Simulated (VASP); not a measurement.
# Settings for CdTe: phonons at the zone centre

CdTe, F-43m (no. 216), 2 atoms in the cell. PBEsol, zone-centre phonons; PAW potentials Te, Cd (PBE set). VASP 6.6.1.

Wanted: optical modes within 2 cm⁻¹.

Geometry: relaxed with this functional.

POSCAR:
```
CdTe
1.0
    0.0000000000      3.2489395751      3.2489395751
    3.2489395751      0.0000000000      3.2489395751
    3.2489395751      3.2489395751      0.0000000000
Te Cd
1 1
Direct
    0.7500000000      0.7500000000      0.7500000000
    0.0000000000      0.0000000000      0.0000000000
```

The series start from Plane-wave cutoff (eV): 360; k mesh: 6x6x6; SCF threshold (eV): 1e-7; Precision mode: Accurate; Method: finite differences with symmetry (IBRION 6, NFREE 2, POTIM 0.015); Projectors in real space: False; Electronic algorithm: Normal; Extra support grid: no. Each series keeps the choices made before it, and each single choice may use up half of a tolerance.

## Plane-wave cutoff (eV)

| Plane-wave cutoff (eV) | Optical modes, largest deviation (cm⁻¹) | SCF iterations | Time (s) |
|---|---|---|---|
| 220 | 1.8 | 37 | 7.6 |
| 280 | 0.2 | 37 | 13 |
| 320 | 0.1 | 37 | 13 |
| 360 | 0.1 | 37 | 13 |
| 410 | 0.1 | 38 | 17 |
| 500 (reference) | 0.0 | 38 | 22 |

Chosen: 280, the loosest value from which every tighter one stays within half of the tolerance.

## k mesh

| k mesh | Optical modes, largest deviation (cm⁻¹) | SCF iterations | Time (s) |
|---|---|---|---|
| 4x4x4 | 0.2 | 37 | 8.1 |
| 6x6x6 | 0.0 | 37 | 13 |
| 8x8x8 (reference) | 0.0 | 37 | 21 |

Chosen: 4x4x4.

## SCF threshold (eV)

| SCF threshold (eV) | Optical modes, largest deviation (cm⁻¹) | SCF iterations | Time (s) |
|---|---|---|---|
| 0.0001 | 5.2 | 21 | 5.3 |
| 1e-5 | 0.0 | 29 | 6.4 |
| 1e-6 | 0.0 | 34 | 7.5 |
| 1e-7 | 0.1 | 37 | 8.1 |
| 1e-8 (reference) | 0.0 | 46 | 9.6 |

Chosen: 1e-5.

## Precision mode

| Precision mode | Optical modes, largest deviation (cm⁻¹) | SCF iterations | Time (s) |
|---|---|---|---|
| Accurate | 0.0 | 29 | 6.4 |
| Normal | 0.6 | 29 | 4.1 |
| Single | 1.3 | 29 | 4.8 |

Chosen: Accurate; Normal would be accurate enough too and is faster here.

## Method

| Method | Optical modes, largest deviation (cm⁻¹) | SCF iterations | Time (s) |
|---|---|---|---|
| finite differences with symmetry (IBRION 6, NFREE 2, POTIM 0.015) | 0.0 | 29 | 6.4 |
| one displacement (NFREE 1) | 0.4 | 19 | 4.3 |
| four displacements (NFREE 4) | 0.6 | 45 | 11 |
| POTIM 0.005 | 4.6 | 24 | 5.9 |
| POTIM 0.04 | 0.0 | 32 | 7.3 |
| perturbation theory (IBRION 8) | 0.3 | 25 | 9.9 |
| no symmetry (IBRION 5) | 0.5 | 69 | 16 |

Chosen: finite differences with symmetry (IBRION 6, NFREE 2, POTIM 0.015); one displacement (NFREE 1) would be accurate enough too and is faster here.

## Projectors in real space

| Projectors in real space | Optical modes, largest deviation (cm⁻¹) | SCF iterations | Time (s) |
|---|---|---|---|
| False | 0.0 | 29 | 6.4 |
| Auto | 0.3 | 29 | 9.1 |

Chosen: False; no other choice that stays within half of the tolerance saves 30 % of the time.

## Electronic algorithm

| Electronic algorithm | Optical modes, largest deviation (cm⁻¹) | SCF iterations | Time (s) |
|---|---|---|---|
| Normal | 0.0 | 29 | 6.4 |
| Fast | 6.4 | 30 | 7.0 |
| All | 1.2 | 42 | 12 |

Chosen: Normal.

All of these runs have EDIFF = 1e-5, as chosen above.

## Extra support grid

| Extra support grid | Optical modes, largest deviation (cm⁻¹) | SCF iterations | Time (s) |
|---|---|---|---|
| no | 0.0 | 29 | 6.4 |
| yes | 0.0 | 29 | 15 |

Chosen: no.

## All choices together

| Input | Optical modes, largest deviation (cm⁻¹) | Time (s) |
|---|---|---|
| program defaults, k mesh 4x4x4 (naive) | 0.0 | 2.9 |
| chosen settings | 0.0 | 6.4 |
| reference settings throughout | 0.0 | 42 |

The tolerance is met.

Values of the reference run: Optical modes: 141.5, 141.5, 141.5 cm⁻¹.

## The input

INCAR:
```
PREC = Accurate
ENCUT = 280
EDIFF = 1E-5
ISMEAR = 0
SIGMA = 0.02
LREAL = F
LASPH = T
ALGO = Normal
NELM = 120
LWAVE = F
LCHARG = F
GGA = PS
IBRION = 6
NFREE = 2
POTIM = 0.015
NSW = 1
ISIF = 2
KPAR = 2
ADDGRID = F
```

KPOINTS:
```
Automatic mesh
0
Gamma
  4 4 4
  0 0 0
```

Commands:
```
cat potpaw_PBE.64/Te/POTCAR potpaw_PBE.64/Cd/POTCAR > POTCAR
mpirun -np 2 vasp_std > vasp.out
```

The naive input happens to agree within the tolerance here, in 2.9 s.

Limits: the long-range field of polar modes isn't in these frequencies, so the longitudinal modes come out as transverse ones; differences of forces, stresses or dipoles magnify SCF noise, so a threshold of 1e-7 eV is safer than a looser one that happens to pass; the cell was relaxed beforehand at a higher cutoff and on a dense mesh; whether these settings would do for relaxing it wasn't tried.

The chosen input took VASP 6.6.1 6.4 s on 2 cores (Intel Xeon 6975P-C (Granite Rapids)), a shared host.

## An input that fails: IBRION = 8 with a meta-GGA

VASP's message: You have switched on METAGGA and linear-response routines. This combination is currently not supported. If you have selected LEPSILON=.TRUE., you can try using LCALCEPS=.TRUE. instead. In all other cases, VASP will stop. SOOO ….

Changes against the starting input:
```
- GGA = PS
- IBRION = 6
+ IBRION = 8
+ METAGGA = R2SCAN
```
